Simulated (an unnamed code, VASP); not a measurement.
## ZrO2 (Cubic zirconia): VASP beside the unnamed code

Aim: how closely do two programs agree when they are given the same cell, functional and k mesh? The cell is taken from a series of runs on this material, whose earlier steps may have relaxed, scaled, displaced or heated it; both programs get it as it stands.

Main program and level: unnamed code; plane waves, with VASP 6.6.1 beside it; LDA.

### 1. Starting point

It takes space group Fm-3m (No. 225, cubic). Conventional cell: a = 5.026 Å, b = 5.026 Å, c = 5.026 Å, α = 90.00°, β = 90.00°, γ = 90.00°. O has 4 Zr at 2.18 Å nearest. Nearest to Zr lie 8 O at 2.18 Å. Farther neighbours and most contacts between anions are not listed.

### 2. VASP: zone-centre phonons, LDA, pair 1

Second derivatives magnify differences that forces hide, and they need a tight electronic threshold.

Lines of VASP's logs that name or quote its potential files are left out.

Input file INCAR:

```
SYSTEM = ZrO2
PREC = Accurate
ENCUT = 600
EDIFF = 1E-08
NELM = 120
ISMEAR = 0
SIGMA = 0.01
LREAL = .FALSE.
ALGO = Normal
GGA = CA
NBANDS = 18
LASPH = .TRUE.
LORBIT = 11
LWAVE = .FALSE.
LCHARG = .FALSE.
ISIF = 2
IBRION = 8
LEPSILON = .TRUE.
GGA_COMPAT = .FALSE.
EFERMI = MIDGAP
KPAR = 2
```

Input file POSCAR:

```
ZrO2
1.0
    0.0000000000      2.5132368733      2.5132368733
    2.5132368733      0.0000000000      2.5132368733
    2.5132368733      2.5132368733      0.0000000000
O Zr
2 1
Direct
    0.2500000000      0.2500000000      0.2500000000
    0.7500000000      0.7500000000      0.7500000000
    0.0000000000      0.0000000000      0.0000000000
```

Input file KPOINTS:

```
Automatic mesh
0
Gamma
8 8 8
0 0 0
```

Potentials, in the order of the species: O and Zr_sv (LDA family, release 64).

Run with:

```bash
$ mpirun -np 2 vasp_std
```

Numbers of over 12 decimals in the logs are rounded to 6 here.

What it wrote:

```text
[banner, memory and clock lines left out]
running    2 mpi-ranks, on    1 nodes
 distrk:  each k-point on    1 cores,    2 groups
 distr:  one band on    1 cores,    1 groups

 POSCAR found type information on POSCAR O Zr
 POSCAR found :  2 types and       3 ions
 LDA part: xc-table for (Slater(with rela. corr.)+CA(PZ))
 , standard interpolation
 POSCAR, INCAR and KPOINTS ok, starting setup
 FFT: planning ... GRIDC
 FFT: planning ... GRID_SOFT
 FFT: planning ... GRID
 WAVECAR not read
 entering main loop
       N       E                     dE             d eps       ncg     rms          rms(c)
DAV:   1     0.199082024440E+03    0.19908E+03   -0.15744E+04  1044   0.154E+03
DAV:   2    -0.279036718776E+02   -0.22699E+03   -0.22221E+03  1318   0.380E+02
DAV:   3    -0.372317082597E+02   -0.93280E+01   -0.92932E+01  1372   0.747E+01
DAV:   4    -0.374903106671E+02   -0.25860E+00   -0.25845E+00  1454   0.964E+00
DAV:   5    -0.374947736076E+02   -0.44629E-02   -0.44628E-02  1310   0.114E+00    0.265E+01
DAV:   6    -0.315303405921E+02    0.59644E+01   -0.24576E+01  1092   0.412E+01    0.976E+00
DAV:   7    -0.314372944274E+02    0.93046E-01   -0.13177E+00  1398   0.840E+00    0.761E+00
DAV:   8    -0.313767820042E+02    0.60512E-01   -0.23407E-01  1084   0.452E+00    0.109E+00
DAV:   9    -0.313723233578E+02    0.44586E-02   -0.29642E-02  1228   0.129E+00    0.476E-01
DAV:  10    -0.313723374800E+02   -0.14122E-04   -0.40844E-03  1096   0.650E-01    0.235E-01
DAV:  11    -0.313722768872E+02    0.60593E-04   -0.93985E-04  1060   0.301E-01    0.934E-02
DAV:  12    -0.313722413510E+02    0.35536E-04   -0.12965E-04  1120   0.102E-01    0.591E-03
DAV:  13    -0.313722414573E+02   -0.10635E-06   -0.31902E-06  1296   0.168E-02    0.475E-03
DAV:  14    -0.313722413629E+02    0.94479E-07   -0.38878E-07  1284   0.474E-03    0.426E-03
DAV:  15    -0.313722413429E+02    0.19920E-07   -0.59436E-08  1150   0.242E-03    0.486E-04
DAV:  16    -0.313722413421E+02    0.80217E-09   -0.38726E-09   528   0.515E-04
   1 F= -.31372241E+02 E0= -.31372241E+02  d E =0.000000E+00
 Linear response reoptimize wavefunctions to high precision
DAV:   1    -0.313722413419E+02    0.21373E-09   -0.27842E-09  1032   0.356E-04
DAV:   2    -0.313722413420E+02   -0.52751E-10   -0.93446E-11   528   0.617E-05
 Linear response G [H, r] |phi>, progress :
  Direction:   1
       N       E                     dE             d eps       ncg     rms
RMM:   1    -0.901180398040E+02   -0.90118E+02    0.72191E+02  2317   0.161E+02
RMM:   2    -0.916604235676E+02   -0.15424E+01   -0.20611E+01  1871   0.296E+01
RMM:   3    -0.933021138275E+02   -0.16417E+01   -0.10656E+01  2324   0.100E+01
RMM:   4    -0.934810793556E+02   -0.17897E+00   -0.13580E+00  2459   0.394E+00
RMM:   5    -0.935242632735E+02   -0.43184E-01   -0.25541E-01  2478   0.145E+00
RMM:   6    -0.935321445405E+02   -0.78813E-02   -0.45103E-02  2478   0.595E-01
RMM:   7    -0.935335382087E+02   -0.13937E-02   -0.83227E-03  2402   0.252E-01
RMM:   8    -0.935334076177E+02    0.13059E-03    0.77563E-02  2434   0.121E-01
RMM:   9    -0.935336308879E+02   -0.22327E-03    0.40113E-02  2440   0.609E-02
RMM:  10    -0.935335608760E+02    0.70012E-04    0.32216E-02  2423   0.326E-02
RMM:  11    -0.935335661515E+02   -0.52755E-05    0.17643E-02  2396   0.178E-02
RMM:  12    -0.935335668252E+02   -0.67369E-06    0.90049E-03  2342   0.101E-02
RMM:  13    -0.935335574355E+02    0.93897E-05    0.66598E-03  2265   0.588E-03
RMM:  14    -0.935335574068E+02    0.28741E-07    0.33614E-03  2160   0.353E-03
[...]
RMM:  18    -0.935335593913E+02   -0.94968E-06    0.52558E-04  1617   0.784E-04
RMM:  19    -0.935335597894E+02   -0.39806E-06    0.34319E-04  1539   0.637E-04
RMM:  20    -0.935335602344E+02   -0.44510E-06    0.19845E-04  1442   0.550E-04
RMM:  21    -0.935335602150E+02    0.19474E-07    0.12954E-04  1411   0.496E-04
RMM:  22    -0.935335604275E+02   -0.21249E-06    0.69199E-05  1365   0.465E-04
RMM:  23    -0.935335604016E+02    0.25918E-07    0.41378E-05  1318   0.444E-04
RMM:  24    -0.935335604024E+02   -0.80772E-09    0.21354E-05  1292   0.434E-04
RMM:  25    -0.935335603183E+02    0.84105E-07    0.12261E-05  1263   0.426E-04
 Linear response G [H, r] |phi>, progress :
  Direction:   2
       N       E                     dE             d eps       ncg     rms
RMM:   1    -0.880933970357E+02   -0.88093E+02    0.71984E+02  2298   0.159E+02
RMM:   2    -0.891124570557E+02   -0.10191E+01   -0.17731E+01  1874   0.285E+01
RMM:   3    -0.906342287048E+02   -0.15218E+01   -0.95122E+00  2324   0.938E+00
RMM:   4    -0.908240931351E+02   -0.18986E+00   -0.13549E+00  2454   0.369E+00
RMM:   5    -0.908643241064E+02   -0.40231E-01   -0.25783E-01  2458   0.134E+00
[...]
RMM:  10    -0.440035257627E+00   -0.94733E-05   -0.50366E-05  4981   0.525E-03    0.548E-04
RMM:  11    -0.440041234855E+00   -0.59772E-05   -0.29859E-05  4819   0.273E-03    0.186E-04
RMM:  12    -0.440041431600E+00   -0.19674E-06   -0.20345E-05  4785   0.144E-03    0.101E-04
RMM:  13    -0.440041712178E+00   -0.28058E-06   -0.11978E-05  4598   0.756E-04    0.620E-05
RMM:  14    -0.440042402473E+00   -0.69029E-06   -0.81819E-06  4397   0.470E-04    0.120E-04
RMM:  15    -0.440041740313E+00    0.66216E-06   -0.49252E-06  4089   0.310E-04    0.659E-05
[...]
Linear response to external field, progress :
  Direction:   3
       N       E                     dE             d eps       ncg     rms          rms(c)
RMM:   1    -0.420983191035E+00   -0.42098E+00   -0.17449E+00  4654   0.393E+00
RMM:   2    -0.436899986602E+00   -0.15917E-01   -0.33731E-02  3949   0.861E-01    0.949E-01
RMM:   3    -0.429132747875E+00    0.77672E-02   -0.16831E-02  3915   0.792E-01    0.523E-01
RMM:   4    -0.436188054041E+00   -0.70553E-02   -0.90389E-03  3996   0.745E-01    0.115E-01
RMM:   5    -0.439348683912E+00   -0.31606E-02   -0.32047E-03  4513   0.259E-01    0.303E-02
RMM:   6    -0.439717338420E+00   -0.36865E-03   -0.66202E-04  4692   0.104E-01    0.213E-02
RMM:   7    -0.440058716841E+00   -0.34138E-03   -0.19694E-04  4656   0.499E-02    0.408E-03
RMM:   8    -0.440001888224E+00    0.56829E-04   -0.13169E-04  4776   0.227E-02    0.310E-03
RMM:   9    -0.440024160176E+00   -0.22272E-04   -0.78234E-05  4887   0.113E-02    0.126E-03
RMM:  10    -0.440033078513E+00   -0.89183E-05   -0.52959E-05  4994   0.537E-03    0.742E-04
RMM:  11    -0.440042331704E+00   -0.92532E-05   -0.33023E-05  4836   0.294E-03    0.690E-05
RMM:  12    -0.440041406834E+00    0.92487E-06   -0.21430E-05  4820   0.151E-03    0.934E-05
RMM:  13    -0.440041719063E+00   -0.31223E-06   -0.13193E-05  4556   0.825E-04    0.644E-05
RMM:  14    -0.440042281637E+00   -0.56257E-06   -0.86476E-06  4443   0.488E-04    0.796E-05
RMM:  15    -0.440041997861E+00    0.28378E-06   -0.54071E-06  3563   0.260E-04    0.195E-05
RMM:  16    -0.440041922491E+00    0.75370E-07   -0.35368E-06  3299   0.161E-04    0.149E-05
RMM:  17    -0.440041945554E+00   -0.23063E-07   -0.22197E-06  2726   0.100E-04    0.141E-05
RMM:  18    -0.440041869427E+00    0.76126E-07   -0.14660E-06  2636   0.788E-05    0.308E-05
RMM:  19    -0.440041968259E+00   -0.98831E-07   -0.91991E-07  2343   0.623E-05    0.185E-05
RMM:  20    -0.440042061402E+00   -0.93144E-07   -0.59536E-07  2306   0.555E-05    0.423E-06
 change of polarisation eV/A/(eV/A) component  3 :     0.002     0.006     0.845
 dielectric tensor                  component  3 :     0.010     0.033     5.815
 Linear response DOF=           2
 Linear response progress:
  Degree of freedom:   1/  2
       N       E                     dE             d eps       ncg     rms          rms(c)
RMM:   1    -0.371350703267E+00   -0.37135E+00    0.16797E-01  7724   0.356E+00
RMM:   2    -0.358091001528E+00    0.13260E-01   -0.10932E-02  6318   0.691E-01    0.216E-01
RMM:   3    -0.359540068935E+00   -0.14491E-02   -0.22779E-03  6804   0.257E-01    0.115E-01
RMM:   4    -0.361388513097E+00   -0.18484E-02   -0.88567E-04  6680   0.177E-01    0.233E-02
RMM:   5    -0.361509479070E+00   -0.12097E-03   -0.35335E-04  7930   0.641E-02    0.682E-03
RMM:   6    -0.361544513010E+00   -0.35034E-04   -0.48200E-05  8186   0.235E-02    0.444E-03
RMM:   7    -0.361525795876E+00    0.18717E-04   -0.10280E-05  7931   0.109E-02    0.131E-03
RMM:   8    -0.361538224203E+00   -0.12428E-04    0.88851E-06  8128   0.502E-03    0.645E-04
RMM:   9    -0.361542887522E+00   -0.46633E-05   -0.42635E-06  8442   0.244E-03    0.245E-04
RMM:  10    -0.361543796062E+00   -0.90854E-06   -0.27969E-06  8515   0.118E-03    0.114E-04
RMM:  11    -0.361543045822E+00    0.75024E-06   -0.95887E-07  8614   0.620E-04    0.410E-05
RMM:  12    -0.361543055445E+00   -0.96236E-08   -0.11531E-06  8757   0.320E-04    0.277E-05
RMM:  13    -0.361543259823E+00   -0.20438E-06   -0.30452E-07  8555   0.174E-04    0.737E-06
RMM:  14    -0.361543218896E+00    0.40927E-07   -0.20649E-07  8761   0.929E-05    0.748E-06
RMM:  15    -0.361543243281E+00   -0.24385E-07   -0.11366E-07  8589   0.510E-05    0.311E-06
RMM:  16    -0.361543259393E+00   -0.16112E-07   -0.75232E-08  8546   0.294E-05    0.491E-07
RMM:  17    -0.361543260181E+00   -0.78824E-09   -0.22056E-08  8075   0.165E-05    0.778E-07
 first order change of Fermi-energy   0.60793E-04
 force on displaced ion       1 direction 1 : -11.572   0.000   0.000
 Born effective charge ion    1 direction 1 :  -2.871   0.000   0.000
 Linear response progress:
  Degree of freedom:   2/  2
       N       E                     dE             d eps       ncg     rms          rms(c)
RMM:   1    -0.709467018179E+00   -0.70947E+00    0.18454E+00  2637   0.122E+01
RMM:   2    -0.665434806716E+00    0.44032E-01   -0.95671E-02  3285   0.217E+00    0.206E-01
RMM:   3    -0.667304252628E+00   -0.18694E-02   -0.30499E-02  3799   0.640E-01    0.773E-02
RMM:   4    -0.668974119357E+00   -0.16699E-02   -0.91208E-03  4845   0.275E-01    0.444E-02
RMM:   5    -0.669293622766E+00   -0.31950E-03   -0.67244E-04  4781   0.977E-02    0.136E-02
RMM:   6    -0.669273069934E+00    0.20553E-04   -0.13377E-04  4944   0.423E-02    0.289E-03
RMM:   7    -0.669254657385E+00    0.18413E-04   -0.27810E-05  5031   0.189E-02    0.146E-03
RMM:   8    -0.669253997516E+00    0.65987E-06   -0.24172E-05  5028   0.930E-03    0.117E-03
RMM:   9    -0.669255372829E+00   -0.13753E-05   -0.16086E-06  4876   0.534E-03    0.215E-04
RMM:  10    -0.669256330014E+00   -0.95718E-06   -0.13180E-07  5165   0.301E-03    0.725E-05
RMM:  11    -0.669256402367E+00   -0.72353E-07    0.53436E-07  5298   0.191E-03    0.683E-05
RMM:  12    -0.669256724369E+00   -0.32200E-06    0.71272E-07  5281   0.121E-03    0.784E-05
RMM:  13    -0.669255262445E+00    0.14619E-05    0.80420E-07  4963   0.862E-04    0.140E-04
RMM:  14    -0.669257161062E+00   -0.18986E-05    0.52744E-07  4864   0.643E-04    0.835E-05
[...]
RMM:  22    -0.669261170592E+00   -0.65518E-07    0.22040E-07  5140   0.712E-05    0.397E-06
RMM:  23    -0.669261182231E+00   -0.11638E-07    0.23381E-07  4879   0.547E-05    0.531E-06
RMM:  24    -0.669261221872E+00   -0.39641E-07    0.16705E-07  4169   0.434E-05    0.539E-06
RMM:  25    -0.669261184742E+00    0.37129E-07    0.16604E-07  3814   0.348E-05    0.784E-06
RMM:  26    -0.669261284057E+00   -0.99315E-07    0.12166E-07  4354   0.300E-05    0.556E-06
RMM:  27    -0.669261319861E+00   -0.35804E-07    0.11467E-07  4221   0.232E-05    0.518E-06
RMM:  28    -0.669261337575E+00   -0.17713E-07    0.85490E-08  3234   0.184E-05    0.522E-06
RMM:  29    -0.669261337816E+00   -0.24158E-09    0.80028E-08  2559   0.149E-05    0.570E-06
 first order change of Fermi-energy  -0.76503E-04
 force on displaced ion       3 direction 1 :  -6.313   0.000   0.000
 Born effective charge ion    3 direction 1 :   5.742   0.000   0.000
 Born effective charges drift removed
 Linear response finished
```

[end of part 1 of 3]

[Lines on the potential files, build, host, timing and source positions are cut from VASP's logs without a mark.]

[Logs are printed without paths, hosts, clocks, repeated set-up lines and the standing remarks that a program may print on its own settings, such as how far it seeks lower states.]

[Hosts, paths, dates, database ids (printed as entryN), source tags and the programs' standing remarks are cut or masked in the printed files.]

[VASP runs that did not converge can be left out without a line of their own.]
